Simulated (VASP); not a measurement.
# TiOs (Pm-3m) in VASP: single point with r2SCAN

Aim: the single point of TiOs with r2SCAN.

Everything below comes from runs of VASP 6.6.1. Logs are shortened: lines on timing, memory, paths and dates and some standing lists are left out, and cuts for length are marked.

### Step 1. The cell of the first run

The structure is cubic, space group Pm-3m (No. 221). The conventional cell has a = 3.080 Å, b = 3.080 Å, c = 3.080 Å, α = 90.00°, β = 90.00°, γ = 90.00°. Ti (site symmetry m-3m) has 8 Os at 2.67 Å and 6 Ti at 3.08 Å within 3.5 Å. Os (site symmetry m-3m) has 8 Ti at 2.67 Å and 6 Os at 3.08 Å within 3.5 Å.

### Step 2. Single point, r2SCAN

POSCAR

```
TiOs
1.0
    3.0800000000      0.0000000000      0.0000000000
    0.0000000000      3.0800000000      0.0000000000
    0.0000000000      0.0000000000      3.0800000000
Ti Os
1 1
Direct
    0.5000000000      0.5000000000      0.5000000000
    0.0000000000      0.0000000000      0.0000000000
```

INCAR.step1

```
SYSTEM = TiOs
PREC = Accurate ; ENCUT = 520
ISMEAR = -1 ; SIGMA = 0.1
LREAL = .False. ; LASPH = .True.
NELM = 60 ; NBANDS = 17
GGA = PE ; ALGO = Normal
EDIFF = 1E-4 ; LWAVE = .True.
LCHARG = .False.
```

INCAR.step2

```
SYSTEM = TiOs
PREC = Accurate ; ENCUT = 520
EDIFF = 1E-6 ; ISMEAR = -1
SIGMA = 0.1 ; LREAL = .False.
LASPH = .True. ; NELM = 60
ALGO = Normal ; ISIF = 2
LWAVE = .False. ; LCHARG = .True.
METAGGA = R2SCAN ; LMIXTAU = .True.
LELF = .True. ; LVHAR = .True.
NBANDS = 17 ; ISTART = 1
```

KPOINTS

```
Automatic mesh
0
Gamma
  8 8 8
  0 0 0
```

Potentials or basis: VASP PAW PBE potentials, release 64 (Ti_sv, Os).

The run is started by

```sh
$ cat potpaw_PBE.64/Ti_sv/POTCAR potpaw_PBE.64/Os/POTCAR > POTCAR
$ cp INCAR.step1 INCAR
$ mpirun -np 1 vasp_std > vasp.out
$ cp INCAR.step2 INCAR
$ mpirun -np 1 vasp_std > vasp.out
```

OUTCAR:

```text
SYSTEM = TiOs
   PREC = Accurate
   ENCUT = 520
   EDIFF = 1E-6
   ISMEAR = -1
   LREAL = .False.
   LASPH = .True.
   NELM = 60
   ISIF = 2
   METAGGA = R2SCAN
   ISTART = 1

 ion  position               nearest neighbor table
   1  0.500  0.500  0.500-   2 2.67   2 2.67   2 2.67   2 2.67   2 2.67   2 2.67   2 2.67   2 2.67

   2  0.000  0.000  0.000-   1 2.67   1 2.67   1 2.67   1 2.67   1 2.67   1 2.67   1 2.67   1 2.67

  LATTYP: Found a simple cubic cell.
 ALAT       =     3.0800000000

  Lattice vectors:

 A1 = (   3.0800000000,   0.0000000000,   0.0000000000)
 A2 = (   0.0000000000,   3.0800000000,   0.0000000000)
 A3 = (   0.0000000000,   0.0000000000,   3.0800000000)

Analysis of symmetry for initial positions (statically):
=====================================================================
 Subroutine PRICEL returns:
 Original cell was already a primitive cell.

 Routine SETGRP: Setting up the symmetry group for a
 simple cubic supercell.

 Subroutine GETGRP returns: Found 48 space group operations
 (whereof 48 operations were pure point group operations)
 out of a pool of 48 trial point group operations.

The static configuration has the point symmetry O_h .

Analysis of symmetry for dynamics (positions and initial velocities):
=====================================================================
 Subroutine PRICEL returns:
 Original cell was already a primitive cell.

 Routine SETGRP: Setting up the symmetry group for a
 simple cubic supercell.

 Subroutine GETGRP returns: Found 48 space group operations
 (whereof 48 operations were pure point group operations)
 out of a pool of 48 trial point group operations.

The dynamic configuration has the point symmetry O_h .

 Subroutine INISYM returns: Found 48 space group operations
 (whereof 48 operations are pure point group operations),
 and found     1 'primitive' translations

----------------------------------------------------------------------------------------

                                     Primitive cell

  volume of cell :      29.2181

  direct lattice vectors                    reciprocal lattice vectors
     3.080000000  0.000000000  0.000000000     0.324675325  0.000000000  0.000000000
     0.000000000  3.080000000  0.000000000     0.000000000  0.324675325  0.000000000
     0.000000000  0.000000000  3.080000000     0.000000000  0.000000000  0.324675325

  length of vectors
     3.080000000  3.080000000  3.080000000     0.324675325  0.324675325  0.324675325

  position of ions in fractional coordinates (direct lattice)
     0.500000000  0.500000000  0.500000000
     0.000000000  0.000000000  0.000000000

  ion indices of the primitive-cell ions
   primitive index   ion index
                 1           1
                 2           2

----------------------------------------------------------------------------------------

 KPOINTS: Automatic mesh

Automatic generation of k-mesh.
 Grid dimensions read from file:
 generate k-points for:    8    8    8

 Generating k-lattice:

  Cartesian coordinates                     Fractional coordinates (reciprocal lattice)
     0.040584416  0.000000000  0.000000000     0.125000000  0.000000000  0.000000000
     0.000000000  0.040584416  0.000000000     0.000000000  0.125000000  0.000000000
     0.000000000  0.000000000  0.040584416     0.000000000  0.000000000  0.125000000

  Length of vectors
     0.040584416  0.040584416  0.040584416

  Shift w.r.t. Gamma in fractional coordinates (k-lattice)
     0.000000000  0.000000000  0.000000000

 Subroutine IBZKPT returns following result:
 ===========================================

 Found     35 irreducible k-points:

 Following reciprocal coordinates:
            Coordinates               Weight
  0.000000  0.000000  0.000000      1.000000
  0.125000  0.000000  0.000000      6.000000
  0.250000  0.000000  0.000000      6.000000
  0.375000  0.000000  0.000000      6.000000
  0.500000  0.000000  0.000000      3.000000
  0.125000  0.125000  0.000000     12.000000
[... 16 lines left out ...]
  0.375000  0.375000  0.125000     24.000000
  0.500000  0.375000  0.125000     24.000000
 [... further k-points ...]
   k-points           NKPTS =     35   k-points in BZ     NKDIM =     35   number of bands    NBANDS=     17
   number of dos      NEDOS =    301   number of ions     NIONS =      2
   total plane-waves  NPLWV =  13824
   dimension x,y,z NGX =    24 NGY =   24 NGZ =   24
   dimension x,y,z NGXF=    48 NGYF=   48 NGZF=   48
   ions per type =               1   1
   NGX,Y,Z   is equivalent  to a cutoff of  12.95, 12.95, 12.95 a.u.
   NGXF,Y,Z  is equivalent  to a cutoff of  25.91, 25.91, 25.91 a.u.
 SYSTEM =  TiOs
   PREC   = accura    normal or accurate (medium, high low for compatibility)
   ISTART =      1    job   : 0-new  1-cont  2-samecut
   ICHARG =      0    charge: 1-file 2-atom 10-const
   ISPIN  =      1    spin polarized calculation?
   LNONCOLLINEAR =      F non collinear calculations
   LSORBIT =      F    spin-orbit coupling
   LASPH  =      T    aspherical Exc in radial PAW
   ENCUT  =  520.0 eV  38.22 Ry    6.18 a.u.   5.73  5.73  5.73*2*pi/ulx,y,z
   NELM   =     60;   NELMIN=  2; NELMDL=  0     # of ELM steps
   EDIFF  = 0.1E-05   stopping-criterion for ELM
   LREAL  =      F    real-space projection
   EDIFFG = 0.1E-04   stopping-criterion for IOM
   NSW    =      0    number of steps for IOM
   IBRION =     -1    ionic relax: 0-MD 1-quasi-New 2-CG
   NFREE  =      0    steps in history (QN), initial steepest desc. (CG)
   ISIF   =      2    stress and relaxation
   ISYM   =      2    0-nonsym 1-usesym 2-fastsym
   POTIM  = 0.5000    time-step for ionic-motion
   TEBEG  =    0.0;   TEEND  =   0.0 temperature during run
   PSTRESS=    0.0 pullay stress
   NELECT =      20.0000    total number of electrons
   NUPDOWN=      -1.0000    fix difference up-down
   EMIN   =  10.00;   EMAX   =-10.00  energy-range for DOS
   EFERMI =   0.00;   METHOD = LEGACY
   ISMEAR =    -1;   SIGMA  =   0.10  broadening in eV -4-tet -1-fermi 0-gaus
   EFERMI_NEDOS =   21; number of points for ismear=-14 and -15
   IALGO  =     38    algorithm
   IMIX   =      4    mixing-type and parameters
     AMIX     =   0.40;   BMIX     =  1.00
     AMIX_MAG =   1.60;   BMIX_MAG =  1.00
  volume/ion in A,a.u.               =      14.61        98.59
  Fermi-wavevector in a.u.,A,eV,Ry     =   1.442782  2.726463 28.322167  2.081621
  Thomas-Fermi vector in A             =   2.561264
   LORBIT       =      0    0 simple, 1 ext, 2 COOP (PROOUT), +10 PAW based schemes
   METAGGA = R2SCAN    functional components
   LHFCALC =     F    Hartree Fock is set to
   AEXX    =    0.0000 exact exchange contribution
   IVDW    =     0    specifies the selected vdW correction
   LEPSILON=     F    determine dielectric tensor
   LRPA    =     F    only Hartree local field effects (RPA)
 non-spin polarized calculation
  energy-cutoff  :      520.00
  volume of cell :       29.22
 maximum number of plane-waves:       840
 NGX is ok and might be reduce to    24
   NGX = 11   NGY = 11   NGZ = 11

 number of electron      20.0000006 magnetization

 Free energy of the ion-electron system (eV)
  ---------------------------------------------------
  ext. energy  EPLUGINS =         0.00000000
  ---------------------------------------------------
  free energy    TOTEN  =       -67.62724008 eV

  energy without entropy =      -67.61316482  energy(sigma->0) =      -67.62020245

 E-fermi :   9.4674     XC(G=0): -14.2410

 val. band max:        9.4229555732   @ k =   0.5000   0.3750   0.0000
 cond. band min:       9.5665346855   @ k =   0.5000   0.5000   0.1250
 fundamental gap:      0.1435791123
 Fermi energy:         9.4674181549

 k-point     1 :       0.0000    0.0000    0.0000
  band No.  band energies     occupation
      1     -50.0487      2.00000
      2     -25.1421      2.00000
      3     -25.1421      2.00000
      4     -25.1421      2.00000
      5       0.3539      2.00000
      6       3.8942      2.00000
[... 9 lines left out ...]
     16      18.6918      0.00000
     17      18.6918      0.00000

 k-point     2 :       0.1250    0.0000    0.0000
  band No.  band energies     occupation
      1     -50.0447      2.00000
      2     -25.1799      2.00000
      3     -25.1412      2.00000
      4     -25.1412      2.00000
      5       0.7050      2.00000
      6       4.0646      2.00000
[... 9 lines left out ...]
     16      17.5268      0.00000
     17      19.7853      0.00000

 k-point     3 :       0.2500    0.0000    0.0000
  band No.  band energies     occupation
      1     -50.0352      2.00000
      2     -25.2702      2.00000
      3     -25.1391      2.00000
      4     -25.1391      2.00000
      5       1.6588      2.00000
      6       4.5464      2.00000
[... 9 lines left out ...]
     16      15.3114      0.00000
     17      22.1462      0.00000

 k-point     4 :       0.3750    0.0000    0.0000
  band No.  band energies     occupation
      1     -50.0256      2.00000
      2     -25.3593      2.00000
      3     -25.1369      2.00000
      4     -25.1369      2.00000
      5       2.8617      2.00000
      6       5.2081      2.00000
[... 9 lines left out ...]
     16      13.6323      0.00000
     17      24.8063      0.00000
[... 343 lines left out ...]
      1     -50.0100      2.00000
      2     -25.3621      2.00000
      3     -25.2357      2.00000
      4     -25.1542      2.00000
      5       4.1609      2.00000
      6       4.7142      2.00000
[... 9 lines left out ...]
     16      13.8701      0.00000
     17      20.7852      0.00000

 k-point    23 :       0.3750    0.3750    0.1250
  band No.  band energies     occupation
      1     -50.0064      2.00000
      2     -25.3188      2.00000
      3     -25.3091      2.00000
      4     -25.1496      2.00000
      5       3.9501      2.00000
      6       4.4590      2.00000
[... 9 lines left out ...]
     16      15.3559      0.00000
     17      18.7460      0.00000

 k-point    24 :       0.5000    0.3750    0.1250
  band No.  band energies     occupation
      1     -50.0036      2.00000
      2     -25.3444      2.00000
      3     -25.3076      2.00000
      4     -25.1465      2.00000
      5       4.0561      2.00000
      6       4.1615      2.00000
[... 9 lines left out ...]
     16      14.3805      0.00000
     17      18.6185      0.00000

 [... further k-points ...]

------------------------ aborting loop because EDIFF is reached ----------------------------------------

  FORCE on cell =-STRESS in cart. coord.  units (eV):
  Direction    XX          YY          ZZ          XY          YZ          ZX
  --------------------------------------------------------------------------------------
  -------------------------------------------------------------------------------------
  Total        0.1570947      0.1570947      0.1570947      0.0000000      0.0000000     -0.0000000
  in kB        8.6142996      8.6142996      8.6142996      0.0000000      0.0000000     -0.0000000
  external PRESSURE =       8.6142996 kB  Pullay stress =       0.0000000 kB

 VOLUME and BASIS-vectors are now :
 -----------------------------------------------------------------------------
  energy-cutoff  :      520.00
  volume of cell :       29.22
      direct lattice vectors                 reciprocal lattice vectors
     3.080000000  0.000000000  0.000000000     0.324675325  0.000000000  0.000000000
     0.000000000  3.080000000  0.000000000     0.000000000  0.324675325  0.000000000
     0.000000000  0.000000000  3.080000000     0.000000000  0.000000000  0.324675325

 POSITION                                       TOTAL-FORCE (eV/Angst)
 -----------------------------------------------------------------------------------
      1.54000      1.54000      1.54000         0.000000      0.000000      0.000000
      0.00000      0.00000      0.00000         0.000000      0.000000      0.000000
 -----------------------------------------------------------------------------------
    total drift:                                0.000000      0.000000     -0.000000

  FREE ENERGIE OF THE ION-ELECTRON SYSTEM (eV)
  ---------------------------------------------------
  free  energy   TOTEN  =       -67.6272400816 eV

  energy  without entropy=      -67.6131648158  energy(sigma->0) =      -67.62020245
```

It took 45 s on 1 thread of Intel Xeon Platinum 8375C at 2.90GHz (Ice Lake), shared host; peak memory 0.15 GiB.

Results:

```
Free energy            : -67.6272 eV
Pressure               : 0.9 GPa
Band gap on the k mesh : zero (bands 10 and 11 overlap by 1.02 eV)
```

Caveat: the PAW data sets were made with another functional, which shifts forces and pressure a little; spin-orbit coupling is left out, which moves the levels of the heavy elements.
